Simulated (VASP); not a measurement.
# Band-edge properties of AlAs (F-43m), part 6 of 7

Aim: the gap of AlAs, the masses at its band edges and their response to strain. The start is a cell from a database of measured crystal structures.

VASP 6.6.1, plane waves and PAW; the level of theory is named at each step.

So far, least gap on mesh and path (eV): step 3 (bands on a dense mesh, PBEsol) 1.32; step 5 (bands with spin-orbit coupling, PBEsol, spin-orbit coupling) 1.22; step 8 (bands on the mesh of the strain series, PBEsol) 1.32; step 10 (bands of the strained cell, strain hydrostatic -0.5 %, PBEsol) 1.29; step 14 (bands of the strained cell, strain along x -0.5 %, PBEsol) 1.28.

### Step 16. Bands of the strained cell, strain along x 0.5 %

Level of this step: PBEsol; plane waves and PAW (Al, As) (VASP).

INCAR

```
SYSTEM = AlAs
PREC = Accurate
ENCUT = 400
EDIFF = 1E-06
NELM = 100
ISMEAR = 0
SIGMA = 0.02
LREAL = .FALSE.
ALGO = Normal
GGA = PS
NBANDS = 16
LORBIT = 11
LWAVE = .FALSE.
LCHARG = .FALSE.
KPAR = 4
ISIF = 2
```

POSCAR

```
AlAs
1.0
    0.0000000000      2.8304000000      2.8304000000
    2.8445520000      0.0000000000      2.8304000000
    2.8445520000      2.8304000000      0.0000000000
Al As
1 1
Direct
    0.0000000000      0.0000000000      0.0000000000
    0.2500000000      0.2500000000      0.2500000000
```

KPOINTS

```
Automatic mesh
0
Gamma
8 8 8
0 0 0
```

KPOINTS_OPT

```
Line mode
16
Line-mode
Reciprocal
  0.00000000   0.00000000   0.00000000 GAMMA
 -0.50000000  -0.50000000   0.00000000 X

 -0.50000000  -0.50000000   0.00000000 X
 -0.74751863  -0.50000000  -0.24751863 Y

 -0.74751863  -0.50000000  -0.24751863 Y
 -0.74751863  -0.37375931  -0.37375931 S

 -0.74751863  -0.37375931  -0.37375931 S
  0.00000000   0.00000000   0.00000000 GAMMA

  0.00000000   0.00000000   0.00000000 GAMMA
  0.00000000   0.50000000   0.50000000 Z

  0.00000000   0.50000000   0.50000000 Z
 -0.25248137   0.37375931   0.37375931 S1

 -0.25248137   0.37375931   0.37375931 S1
 -0.50000000   0.00000000   0.00000000 N

 -0.50000000   0.00000000   0.00000000 N
 -0.50000000  -0.25000000   0.25000000 P

 -0.50000000  -0.25000000   0.25000000 P
 -0.25248137   0.24751863   0.50000000 Y1

 -0.25248137   0.24751863   0.50000000 Y1
  0.00000000   0.50000000   0.50000000 Z

 -0.50000000  -0.50000000   0.00000000 X
 -0.50000000  -0.25000000   0.25000000 P
```

The projector-augmented-wave data sets are Al and As (PBE family, release 64).

Run with:

```
$ mpirun -np 4 vasp_std
```

What it wrote:

```text
[... set-up lines as in an earlier step ...]
 entering main loop
       N       E                     dE             d eps       ncg     rms          rms(c)
DAV:   1     0.106372668000E+02    0.10637E+02   -0.24687E+03  1896   0.300E+02
DAV:   2    -0.953942459298E+01   -0.20177E+02   -0.19182E+02  2584   0.670E+01
DAV:   3    -0.103246567590E+02   -0.78523E+00   -0.78430E+00  2344   0.121E+01
DAV:   4    -0.103302743031E+02   -0.56175E-02   -0.56172E-02  2560   0.121E+00
[...]
DAV:  10    -0.100627106750E+02   -0.36404E-04   -0.37975E-05  2480   0.228E-02    0.176E-02
DAV:  11    -0.100627218155E+02   -0.11141E-04   -0.17120E-05  2384   0.150E-02    0.712E-03
DAV:  12    -0.100627214675E+02    0.34804E-06   -0.84548E-07  2072   0.375E-03
   1 F= -.10062721E+02 E0= -.10062721E+02  d E =-.102986E-21
 Start KPOINTS_OPT (optional k-point list driver)
k-point batch [1-59\176]
       N       E                     dE             ncg
DAV:   1     0.708147747156E+03   -0.11779E+05     1888
DAV:   2    -0.426190880874E+03   -0.11343E+04     2568
DAV:   3    -0.468547022409E+03   -0.42356E+02     2384
DAV:   4    -0.468845347858E+03   -0.29833E+00     2528
DAV:   5    -0.468850795695E+03   -0.54478E-02     2472
DAV:   6    -0.468850933074E+03   -0.13738E-03     2528
DAV:   7    -0.468850936612E+03   -0.35383E-05     2232
DAV:   8    -0.468850936817E+03   -0.20480E-06     2024
[...]
k-point batch [119-176\176]
       N       E                     dE             ncg
DAV:   1     0.676833013877E+03   -0.14531E+05     1872
DAV:   2    -0.373420977061E+03   -0.10503E+04     2560
DAV:   3    -0.406366421006E+03   -0.32945E+02     2496
DAV:   4    -0.406610303682E+03   -0.24388E+00     2448
DAV:   5    -0.406614972680E+03   -0.46690E-02     2520
DAV:   6    -0.406615088689E+03   -0.11601E-03     2424
DAV:   7    -0.406615091578E+03   -0.28892E-05     2208
DAV:   8    -0.406615091783E+03   -0.20429E-06     1952
```

The job ended after 18 s (4 MPI ranks of AMD EPYC 7R43, shared host; peak memory 0.61 GiB).

OUTCAR, selected parts (step 16):

```text
  Total        0.0731618      0.1494461      0.1494461      0.0000000      0.0000000     -0.0000000
  in kB        2.5719094      5.2535838      5.2535838      0.0000000      0.0000000     -0.0000000
  external PRESSURE =       4.3596924 kB  Pullay stress =       0.0000000 kB

 POSITION                                       TOTAL-FORCE (eV/Angst)
 -----------------------------------------------------------------------------------
      0.00000      0.00000      0.00000        -0.000000      0.000000     -0.000000
      1.42228      1.41520      1.41520         0.000000     -0.000000      0.000000
 -----------------------------------------------------------------------------------
    total drift:                                0.000000      0.000000      0.000000

  FREE ENERGIE OF THE ION-ELECTRON SYSTEM (eV)
  ---------------------------------------------------
  free  energy   TOTEN  =       -10.0627214675 eV

  energy  without entropy=      -10.0627214675  energy(sigma->0) =      -10.06272147

[... 2 parts as in an earlier step ...]

[... 1 further part left out ...]
[key lines of the parts left out:]
E-fermi :   3.8958
```

Within 0.02 Å the cell has space group F-43m; at a tight tolerance a small distortion makes it I-4m2.

Electronic bands along the path, in eV, zero at the valence-band top; v1 is the highest filled band, c1 the lowest empty one:

```csv
point,v3,v2,v1,c1,c2,c3,c4
Γ,-0.02,0.00,0.00,1.93,4.24,4.24,4.25
0.53 of the way,-3.45,-1.47,-1.46,2.36,3.52,7.00,7.08
X,-5.42,-2.19,-2.19,1.31,2.19,10.18,10.28
0.53 of the way,-5.26,-2.77,-2.60,2.49,3.42,7.91,8.64
Y,-5.09,-3.21,-2.85,4.23,5.59,5.65,5.99
0.47 of the way,-5.14,-3.35,-2.37,3.20,5.10,6.50,7.15
S,-5.19,-3.45,-1.78,2.17,4.97,8.08,8.20
0.47 of the way,-3.90,-2.21,-0.52,3.65,4.98,5.25,5.84
Γ,-0.02,0.00,0.00,1.93,4.24,4.24,4.25
0.47 of the way,-3.01,-1.23,-1.23,2.65,3.81,6.52,6.52
Z,-5.46,-2.16,-2.16,1.33,2.24,10.24,10.24
0.53 of the way,-5.36,-2.79,-2.05,1.74,3.09,9.36,9.40
S1,-5.19,-3.45,-1.78,2.17,4.97,8.08,8.20
0.53 of the way,-5.37,-2.37,-1.19,2.95,4.73,5.67,7.79
N,-5.59,-0.85,-0.81,2.05,4.60,4.64,7.56
0.53 of the way,-5.24,-2.83,-1.65,3.62,4.17,6.84,7.45
P,-5.08,-3.21,-2.85,4.19,5.55,5.57,5.92
0.47 of the way,-5.17,-3.44,-1.84,2.14,4.85,7.90,8.38
Y1,-5.09,-3.21,-2.85,4.23,5.59,5.65,5.99
0.47 of the way,-5.28,-2.76,-2.59,2.57,3.51,7.80,8.52
Z,-5.46,-2.16,-2.16,1.33,2.24,10.24,10.24
jump to X,-5.42,-2.19,-2.19,1.31,2.19,10.18,10.28
0.53 of the way,-5.26,-2.77,-2.60,2.50,3.43,7.78,8.51
P,-5.08,-3.21,-2.85,4.19,5.55,5.57,5.92
```

Of the projections kept (Al, As), the largest for each band there; the rest of the weight can lie on other orbitals:

```csv
point,v3,v2,v1,c1,c2,c3,c4
Γ,As 0.92,As 0.93,As 0.93,As 0.64,Al 0.72,Al 0.72,Al 0.72
X,Al 0.52,As 0.77,As 0.77,As 0.56,Al 0.58,As 0.63,As 0.62
Y,Al 0.56,As 0.81,As 0.73,As 0.98,As 0.63,Al 0.58,Al 0.51
S,Al 0.54,As 0.76,As 0.79,As 0.52,As 0.67,As 0.63,As 0.52
Γ,As 0.92,As 0.93,As 0.93,As 0.64,Al 0.72,Al 0.72,Al 0.72
Z,Al 0.52,As 0.77,As 0.77,As 0.57,Al 0.58,As 0.62,As 0.62
```

The electronic bands as a text plot (rows in eV, shown from -5.6 to 6.7 only; labels by their first letter):

```
    6.5 |   +      + +  ++        +        +      + ++  +       +
    6.0 |           ++   +++      +             +  ++   ++      +
    5.5 |  +        +     + +             +++      +     +
    4.9 | +          +++   + +   +           + +    +++++       +
    4.4 |+         ++       +++++        +  ++++  +
    3.9 | +++                   + +             +++++   +++    ++
    3.4 |  + +    ++ +    +++    + +            ++
    2.9 | +   +          +   +    + +   +  ++        +    ++  ++
    2.4 |   +  ++++   +++     + +  + +++  +  + +      ++    ++
    1.9 |+   ++                +    +   ++    +            +  +
    1.4 |      +++                   +++                    ++
    0.8 |
    0.3 |
   -0.2 |**                ******
   -0.7 |  *              *   * **           **
   -1.2 | * *           **  **    **       *** **
   -1.7 |    **       **   *     *  *    **      *    *
   -2.2 |  *   ***          *        ****   *   * *  * *   ****
   -2.8 |   *     ****    *       *     *  *     * **   ****   **
   -3.3 |          ***** * *       *     **       ********      *
   -3.8 |    *          *
   -4.3 |                 *         *
   -4.8 |     *         **           *
   -5.3 |      *********              ***************************
         Γ      X   Y  S       Γ       Z S    N    P     Y  Z|X P
```

### Step 17. Deformation of the gap

This step: gap under strain, PBEsol; plane waves and PAW (VASP 6.6.1).

The slopes are differences of the gaps above.

No new run; the numbers come from the runs before.

Linear strain along the axis, or along all three, without spin-orbit coupling; gaps are the least on mesh and path; a direction without two finished runs is left out; the two slopes differ by curvature, or where strain splits an edge or moves it to another point. Gap under strain:

```csv
strain,gap at -0.5 % (eV),gap unstrained (eV),gap at +0.5 % (eV),slope under compression (eV per unit strain),slope under tension (eV per unit strain)
hydrostatic,1.292,1.318,1.344,5.28,5.14
along x,1.277,1.318,1.311,8.22,-1.5
```

### Step 18. Orbitals for bands with HSE06

This step: PBE; plane waves and PAW (Al, As) (VASP 6.6.1).

The hybrid starts from PBE orbitals, which saves many expensive cycles.

INCAR

```
SYSTEM = AlAs
PREC = Accurate
ENCUT = 400
EDIFF = 1E-05
NELM = 100
ISMEAR = 0
SIGMA = 0.02
LREAL = .FALSE.
ALGO = Normal
GGA = PE
NBANDS = 10
LORBIT = 11
LWAVE = .TRUE.
LCHARG = .FALSE.
KPAR = 4
```

POSCAR

```
AlAs
1.0
    0.0000000000      2.8304000000      2.8304000000
    2.8304000000      0.0000000000      2.8304000000
    2.8304000000      2.8304000000      0.0000000000
Al As
1 1
Direct
    0.0000000000      0.0000000000      0.0000000000
    0.2500000000      0.2500000000      0.2500000000
```

KPOINTS

```
Automatic mesh
0
Gamma
4 4 4
0 0 0
```

Run with:

```
$ mpirun -np 4 vasp_std
```

What it wrote:

```text
[banner, memory and clock lines left out]
running    4 mpi-ranks, on    1 nodes
 distrk:  each k-point on    1 cores,    4 groups
 distr:  one band on    1 cores,    1 groups

 POSCAR found type information on POSCAR AlAs
 POSCAR found :  2 types and       2 ions
 LDA part: xc-table for (Slater+PW92), standard interpolation
 POSCAR, INCAR and KPOINTS ok, starting setup
 FFT: planning ... GRIDC
 FFT: planning ... GRID_SOFT
 FFT: planning ... GRID
 WAVECAR not read
 entering main loop
       N       E                     dE             d eps       ncg     rms          rms(c)
DAV:   1     0.995552669915E+01    0.99555E+01   -0.25696E+03   160   0.475E+02
DAV:   2    -0.876182304741E+01   -0.18717E+02   -0.18232E+02   210   0.801E+01
DAV:   3    -0.950001166444E+01   -0.73819E+00   -0.73712E+00   208   0.161E+01
DAV:   4    -0.950394905870E+01   -0.39374E-02   -0.39373E-02   186   0.142E+00
DAV:   5    -0.950401393741E+01   -0.64879E-04   -0.64878E-04   192   0.184E-01    0.329E+00
DAV:   6    -0.929201210049E+01    0.21200E+00   -0.37795E-01   168   0.243E+00    0.192E+00
DAV:   7    -0.925478126615E+01    0.37231E-01   -0.19307E-01   186   0.187E+00    0.712E-01
DAV:   8    -0.925585094384E+01   -0.10697E-02   -0.13224E-02   166   0.587E-01    0.123E-01
DAV:   9    -0.925599188088E+01   -0.14094E-03   -0.43237E-04   192   0.127E-01    0.697E-02
DAV:  10    -0.925616433609E+01   -0.17246E-03   -0.24020E-04   166   0.889E-02    0.826E-03
DAV:  11    -0.925616775169E+01   -0.34156E-05   -0.26527E-05   190   0.230E-02
   1 F= -.92561678E+01 E0= -.92561678E+01  d E =-.262069E-12
 writing wavefunctions
```

Elapsed: 2 s, on 4 MPI ranks; peak memory 0.46 GiB.

OUTCAR, selected parts (step 18):

```text
   k-points           NKPTS =      8   k-points in BZ     NKDIM =      8   number of bands    NBANDS=     10

   NELECT =       8.0000    total number of electrons

 E-fermi :   4.0218

 k-point     1 :       0.0000    0.0000    0.0000
  band No.  band energies     occupation
      1      -7.9367      2.00000
      2       3.9292      2.00000
      3       3.9292      2.00000
      4       3.9292      2.00000
      5       5.9833      0.00000
      6       8.1881      0.00000
      7       8.1881      0.00000
      8       8.1881      0.00000
      9      12.7840      0.00000
    ...

  Total        0.8706552      0.8706552      0.8706552      0.0000000      0.0000000     -0.0000000
  in kB       30.7597893     30.7597893     30.7597893      0.0000000      0.0000000     -0.0000000
  external PRESSURE =      30.7597893 kB  Pullay stress =       0.0000000 kB

 POSITION                                       TOTAL-FORCE (eV/Angst)
 -----------------------------------------------------------------------------------
      0.00000      0.00000      0.00000         0.000000      0.000000      0.000000
      1.41520      1.41520      1.41520        -0.000000     -0.000000     -0.000000
 -----------------------------------------------------------------------------------
    total drift:                               -0.000000     -0.000000     -0.000000

  FREE ENERGIE OF THE ION-ELECTRON SYSTEM (eV)
  ---------------------------------------------------
  free  energy   TOTEN  =        -9.2561677517 eV

  energy  without entropy=       -9.2561677517  energy(sigma->0) =       -9.25616775

[... 6 parts as in an earlier step ...]

[... 10 further parts left out ...]
```

A gap read on the k-mesh alone can miss the band edges.

This step gave:

```yaml
scf_cycles: 11
bands: 10
irreducible_k_points: 8
symmetry_operations: 24
free_energy_toten: -9.256 eV
fermi_energy: 4.022 eV
pressure: 3.076 GPa
gap_on_the_k_mesh: 1.410 eV
least_direct_gap_on_the_k_mesh: 2.054 eV
```

At this level the gap is 1.41 eV on the k-mesh of the self-consistent run, which can miss the band edges.

(Part 6 of 7 ends here.)

[Lines on the potential files, build, host, timing and source positions are cut from VASP's logs without a mark.]

[Logs are printed without paths, hosts, clocks, repeated set-up lines and the standing remarks that a program may print on its own settings, such as how far it seeks lower states.]

[Hosts, paths, dates, database ids (printed as entryN), source tags and the programs' standing remarks are cut or masked in the printed files.]

[In band tables of VASP the shares of atoms and orbitals are scaled to a sum of 1 inside the atoms' spheres.]

[Gaps and slopes under strain along one axis are those of the sampled path and mesh points; where strain splits equal valleys, another of them can be the edge.]
